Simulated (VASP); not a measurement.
# HgPt (P4/mmm) in VASP: single point with PBEsol

Aim: the single point of HgPt with PBEsol.

Program: VASP 6.6.1. These are calculated values, not measurements. Logs are shortened: lines on timing, memory, paths and dates and some standing lists are left out, and cuts for length are marked.

## 1. The cell of the first run

The structure is tetragonal, space group P4/mmm (No. 123). The conventional cell has a = 2.971 Å, b = 2.971 Å, c = 3.825 Å, α = 90.00°, β = 90.00°, γ = 90.00°. Hg (site symmetry 4/mmm) has 8 Pt at 2.84 Å and 6 Hg at 2.97 to 3.83 Å within 3.9 Å. Pt (site symmetry 4/mmm) has 8 Hg at 2.84 Å and 6 Pt at 2.97 to 3.83 Å within 3.9 Å.

## 2. Single point, PBEsol

File INCAR:

```
  ALGO = Normal
  EDIFF = 1E-6
  ENCUT = 500
  GGA = PS
  GGA_COMPAT = False
  ISIF = 2
  ISMEAR = 0
  LASPH = True
  LCHARG = False
  LREAL = False
  LWAVE = False
  NBANDS = 26
  NELM = 120
  PREC = Accurate
  SIGMA = 0.05
```

File KPOINTS:

```
k-points
0
Gamma
  12 12 10
```

File POSCAR:

```
HgPt
1.0
    2.9710009731      0.0000000000      0.0000000000
    0.0000000000      2.9710009731      0.0000000000
    0.0000000000      0.0000000000      3.8250012528
Hg Pt
1 1
Direct
    0.0000000000      0.0000000000      0.0000000000
    0.5000000000      0.5000000000      0.5000000000
```

Potentials or basis: VASP PAW PBE potentials, release 64 (Hg_sv_GW, Pt_sv_GW).

The run is started by

```console
$ cat potpaw_PBE.64/Hg_sv_GW/POTCAR potpaw_PBE.64/Pt_sv_GW/POTCAR > POTCAR
$ mpirun -np 1 vasp_std > vasp.out
```

OUTCAR:

```text
EDIFF = 1E-6
   ENCUT = 500
   GGA = PS
   ISIF = 2
   ISMEAR = 0
   LASPH = True
   LREAL = False
   NELM = 120
   PREC = Accurate

 ion  position               nearest neighbor table
   1  0.000  0.000  0.000-   2 2.84   2 2.84   2 2.84   2 2.84   2 2.84   2 2.84   2 2.84   2 2.84

   2  0.500  0.500  0.500-   1 2.84   1 2.84   1 2.84   1 2.84   1 2.84   1 2.84   1 2.84   1 2.84

  LATTYP: Found a simple tetragonal cell.
 ALAT       =     2.9710009731
 C/A-ratio  =     1.2874453046

  Lattice vectors:

 A1 = (   2.9710009731,   0.0000000000,   0.0000000000)
 A2 = (   0.0000000000,   2.9710009731,   0.0000000000)
 A3 = (   0.0000000000,   0.0000000000,   3.8250012528)

Analysis of symmetry for initial positions (statically):
=====================================================================
 Subroutine PRICEL returns:
 Original cell was already a primitive cell.

 Routine SETGRP: Setting up the symmetry group for a
 simple tetragonal supercell.

 Subroutine GETGRP returns: Found 16 space group operations
 (whereof 16 operations were pure point group operations)
 out of a pool of 16 trial point group operations.

The static configuration has the point symmetry D_4h.

Analysis of symmetry for dynamics (positions and initial velocities):
=====================================================================
 Subroutine PRICEL returns:
 Original cell was already a primitive cell.

 Routine SETGRP: Setting up the symmetry group for a
 simple tetragonal supercell.

 Subroutine GETGRP returns: Found 16 space group operations
 (whereof 16 operations were pure point group operations)
 out of a pool of 16 trial point group operations.

The dynamic configuration has the point symmetry D_4h.

 Subroutine INISYM returns: Found 16 space group operations
 (whereof 16 operations are pure point group operations),
 and found     1 'primitive' translations

----------------------------------------------------------------------------------------

                                     Primitive cell

  volume of cell :      33.7627

  direct lattice vectors                    reciprocal lattice vectors
     2.971000973  0.000000000  0.000000000     0.336586897  0.000000000  0.000000000
     0.000000000  2.971000973  0.000000000     0.000000000  0.336586897  0.000000000
     0.000000000  0.000000000  3.825001253     0.000000000  0.000000000  0.261437823

  length of vectors
     2.971000973  2.971000973  3.825001253     0.336586897  0.336586897  0.261437823

  position of ions in fractional coordinates (direct lattice)
     0.000000000  0.000000000  0.000000000
     0.500000000  0.500000000  0.500000000

  ion indices of the primitive-cell ions
   primitive index   ion index
                 1           1
                 2           2

----------------------------------------------------------------------------------------

 KPOINTS: k-points

Automatic generation of k-mesh.
 Grid dimensions read from file:
 generate k-points for:   12   12   10

 Generating k-lattice:

  Cartesian coordinates                     Fractional coordinates (reciprocal lattice)
     0.028048908  0.000000000  0.000000000     0.083333333  0.000000000  0.000000000
     0.000000000  0.028048908  0.000000000     0.000000000  0.083333333  0.000000000
     0.000000000  0.000000000  0.026143782     0.000000000  0.000000000  0.100000000

  Length of vectors
     0.028048908  0.028048908  0.026143782

  Shift w.r.t. Gamma in fractional coordinates (k-lattice)
     0.000000000  0.000000000  0.000000000

 Subroutine IBZKPT returns following result:
 ===========================================

 Found    168 irreducible k-points:

 Following reciprocal coordinates:
            Coordinates               Weight
  0.000000  0.000000  0.000000      1.000000
  0.083333  0.000000  0.000000      4.000000
  0.166667  0.000000  0.000000      4.000000
  0.250000  0.000000  0.000000      4.000000
  0.333333  0.000000  0.000000      4.000000
  0.416667  0.000000  0.000000      4.000000
[... 16 lines left out ...]
  0.333333  0.333333  0.000000      4.000000
  0.416667  0.333333  0.000000      8.000000
 [... further k-points ...]
   k-points           NKPTS =    168   k-points in BZ     NKDIM =    168   number of bands    NBANDS=     26
   number of dos      NEDOS =    301   number of ions     NIONS =      2
   total plane-waves  NPLWV =  16128
   dimension x,y,z NGX =    24 NGY =   24 NGZ =   28
   dimension x,y,z NGXF=    48 NGYF=   48 NGZF=   56
   ions per type =               1   1
   NGX,Y,Z   is equivalent  to a cutoff of  13.43, 13.43, 12.17 a.u.
   NGXF,Y,Z  is equivalent  to a cutoff of  26.86, 26.86, 24.34 a.u.
 SYSTEM =  unknown system
   PREC   = accura    normal or accurate (medium, high low for compatibility)
   ISTART =      0    job   : 0-new  1-cont  2-samecut
   ICHARG =      2    charge: 1-file 2-atom 10-const
   ISPIN  =      1    spin polarized calculation?
   LNONCOLLINEAR =      F non collinear calculations
   LSORBIT =      F    spin-orbit coupling
   LASPH  =      T    aspherical Exc in radial PAW
   ENCUT  =  500.0 eV  36.75 Ry    6.06 a.u.   5.42  5.42  6.97*2*pi/ulx,y,z
   NELM   =    120;   NELMIN=  2; NELMDL= -5     # of ELM steps
   EDIFF  = 0.1E-05   stopping-criterion for ELM
   LREAL  =      F    real-space projection
   EDIFFG = 0.1E-04   stopping-criterion for IOM
   NSW    =      0    number of steps for IOM
   IBRION =     -1    ionic relax: 0-MD 1-quasi-New 2-CG
   NFREE  =      0    steps in history (QN), initial steepest desc. (CG)
   ISIF   =      2    stress and relaxation
   ISYM   =      2    0-nonsym 1-usesym 2-fastsym
   POTIM  = 0.5000    time-step for ionic-motion
   TEBEG  =    0.0;   TEEND  =   0.0 temperature during run
   PSTRESS=    0.0 pullay stress
   NELECT =      38.0000    total number of electrons
   NUPDOWN=      -1.0000    fix difference up-down
   EMIN   =  10.00;   EMAX   =-10.00  energy-range for DOS
   EFERMI =   0.00;   METHOD = LEGACY
   ISMEAR =     0;   SIGMA  =   0.05  broadening in eV -4-tet -1-fermi 0-gaus
   EFERMI_NEDOS =   21; number of points for ismear=-14 and -15
   IALGO  =     38    algorithm
   IMIX   =      4    mixing-type and parameters
     AMIX     =   0.40;   BMIX     =  1.00
     AMIX_MAG =   1.60;   BMIX_MAG =  1.00
  volume/ion in A,a.u.               =      16.88       113.92
  Fermi-wavevector in a.u.,A,eV,Ry     =   1.702905  3.218023 39.455316  2.899884
  Thomas-Fermi vector in A             =   2.782589
   LORBIT       =      0    0 simple, 1 ext, 2 COOP (PROOUT), +10 PAW based schemes
   GGA     = PS    functional components
   LHFCALC =     F    Hartree Fock is set to
   AEXX    =    0.0000 exact exchange contribution
   IVDW    =     0    specifies the selected vdW correction
   LEPSILON=     F    determine dielectric tensor
   LRPA    =     F    only Hartree local field effects (RPA)
 non-spin polarized calculation
 Gauss-broadening in eV      SIGMA  =   0.05
  energy-cutoff  :      500.00
  volume of cell :       33.76
 maximum number of plane-waves:       878
 NGX is ok and might be reduce to    24
   NGX = 11   NGY = 11   NGZ = 13

 number of electron      38.0000000 magnetization

 Free energy of the ion-electron system (eV)
  ---------------------------------------------------
  ext. energy  EPLUGINS =         0.00000000
  ---------------------------------------------------
  free energy    TOTEN  =        -7.58016114 eV

  energy without entropy =       -7.57925674  energy(sigma->0) =       -7.57970894

 E-fermi :   9.3303     XC(G=0): -13.5764

 val. band max:        9.3209699855   @ k =   0.5000   0.5000   0.5000
 cond. band min:       9.3915497160   @ k =   0.3333   0.0833   0.4000
 fundamental gap:      0.0705797304
 Fermi energy:         9.3303023211

 k-point     1 :       0.0000    0.0000    0.0000
  band No.  band energies     occupation
      1    -105.9951      2.00000
      2     -88.7250      2.00000
      3     -54.2819      2.00000
      4     -54.2819      2.00000
      5     -54.2774      2.00000
      6     -42.9155      2.00000
[... 18 lines left out ...]
     25      25.1469      0.00000
     26      26.7604      0.00000

 k-point     2 :       0.0833    0.0000    0.0000
  band No.  band energies     occupation
      1    -105.9950      2.00000
      2     -88.7250      2.00000
      3     -54.2859      2.00000
      4     -54.2820      2.00000
      5     -54.2772      2.00000
      6     -42.9153      2.00000
[... 18 lines left out ...]
     25      25.5228      0.00000
     26      26.1959      0.00000

 k-point     3 :       0.1667    0.0000    0.0000
  band No.  band energies     occupation
      1    -105.9947      2.00000
      2     -88.7244      2.00000
      3     -54.2961      2.00000
      4     -54.2812      2.00000
      5     -54.2765      2.00000
      6     -42.9141      2.00000
[... 18 lines left out ...]
     25      24.7354      0.00000
     26      26.0209      0.00000

 k-point     4 :       0.2500    0.0000    0.0000
  band No.  band energies     occupation
      1    -105.9944      2.00000
      2     -88.7236      2.00000
      3     -54.3102      2.00000
      4     -54.2802      2.00000
      5     -54.2753      2.00000
      6     -42.9122      2.00000
[... 18 lines left out ...]
     25      24.3206      0.00000
     26      25.7148      0.00000
[... 496 lines left out ...]
      1    -105.9928      2.00000
      2     -88.7190      2.00000
      3     -54.3351      2.00000
      4     -54.3051      2.00000
      5     -54.2701      2.00000
      6     -42.9454      2.00000
[... 18 lines left out ...]
     25      20.0822      0.00000
     26      21.0713      0.00000

 k-point    23 :       0.3333    0.3333    0.0000
  band No.  band energies     occupation
      1    -105.9928      2.00000
      2     -88.7193      2.00000
      3     -54.3205      2.00000
      4     -54.3202      2.00000
      5     -54.2706      2.00000
      6     -42.9146      2.00000
[... 18 lines left out ...]
     25      21.4825      0.00000
     26      22.0385      0.00000

 k-point    24 :       0.4167    0.3333    0.0000
  band No.  band energies     occupation
      1    -105.9925      2.00000
      2     -88.7186      2.00000
      3     -54.3305      2.00000
      4     -54.3197      2.00000
      5     -54.2697      2.00000
      6     -42.9350      2.00000
[... 18 lines left out ...]
     25      20.6293      0.00000
     26      20.9728      0.00000

 [... further k-points ...]

------------------------ aborting loop because EDIFF is reached ----------------------------------------

  FORCE on cell =-STRESS in cart. coord.  units (eV):
  Direction    XX          YY          ZZ          XY          YZ          ZX
  --------------------------------------------------------------------------------------
  -------------------------------------------------------------------------------------
  Total        0.1068237      0.1068237      0.2472896      0.0000000      0.0000000      0.0000000
  in kB        5.0692191      5.0692191     11.7348961      0.0000000      0.0000000      0.0000000
  external PRESSURE =       7.2911114 kB  Pullay stress =       0.0000000 kB

 VOLUME and BASIS-vectors are now :
 -----------------------------------------------------------------------------
  energy-cutoff  :      500.00
  volume of cell :       33.76
      direct lattice vectors                 reciprocal lattice vectors
     2.971000973  0.000000000  0.000000000     0.336586897  0.000000000  0.000000000
     0.000000000  2.971000973  0.000000000     0.000000000  0.336586897  0.000000000
     0.000000000  0.000000000  3.825001253     0.000000000  0.000000000  0.261437823

 POSITION                                       TOTAL-FORCE (eV/Angst)
 -----------------------------------------------------------------------------------
      0.00000      0.00000      0.00000         0.000000      0.000000      0.000000
      1.48550      1.48550      1.91250         0.000000      0.000000      0.000000
 -----------------------------------------------------------------------------------
    total drift:                                0.000000      0.000000     -0.000000

  FREE ENERGIE OF THE ION-ELECTRON SYSTEM (eV)
  ---------------------------------------------------
  free  energy   TOTEN  =        -7.5801611364 eV

  energy  without entropy=       -7.5792567441  energy(sigma->0) =       -7.57970894
```

Run time: 3.3 min. Hardware: 1 thread of AMD EPYC 7R43 (Zen 3), shared host; peak memory 0.25 GiB.

What came out:

```
Free energy            : -7.5802 eV
Pressure               : 0.7 GPa
Band gap on the k mesh : zero (bands 19 and 20 overlap by 3.79 eV)
```

Levels at points of the mesh, in eV from the Fermi level:
```
           k point  band 17  band 18  band 19  band 20  band 21  band 22
(0.00, 0.00, 0.00)    -1.15    -1.15    -0.88     1.56     6.79     8.30
(0.50, 0.00, 0.00)    -3.49    -2.41    -1.73     0.81     8.84     9.76
(0.50, 0.50, 0.00)    -1.45    -0.18    -0.18    -0.02     4.11     5.31
(0.00, 0.00, 0.50)    -2.35    -2.24    -2.24    -1.07    13.55    13.55
(0.50, 0.00, 0.50)    -1.53    -1.25    -1.15    -1.04     2.72     3.17
(0.50, 0.50, 0.50)    -1.67    -0.01     1.71     5.03     6.01     6.01
```

Caveat: the PAW data sets were made with another functional, which shifts forces and pressure a little; spin-orbit coupling is left out, which moves the levels of the heavy elements.

The gap in the log of VASP goes by the Fermi energy; the results here count the filled bands.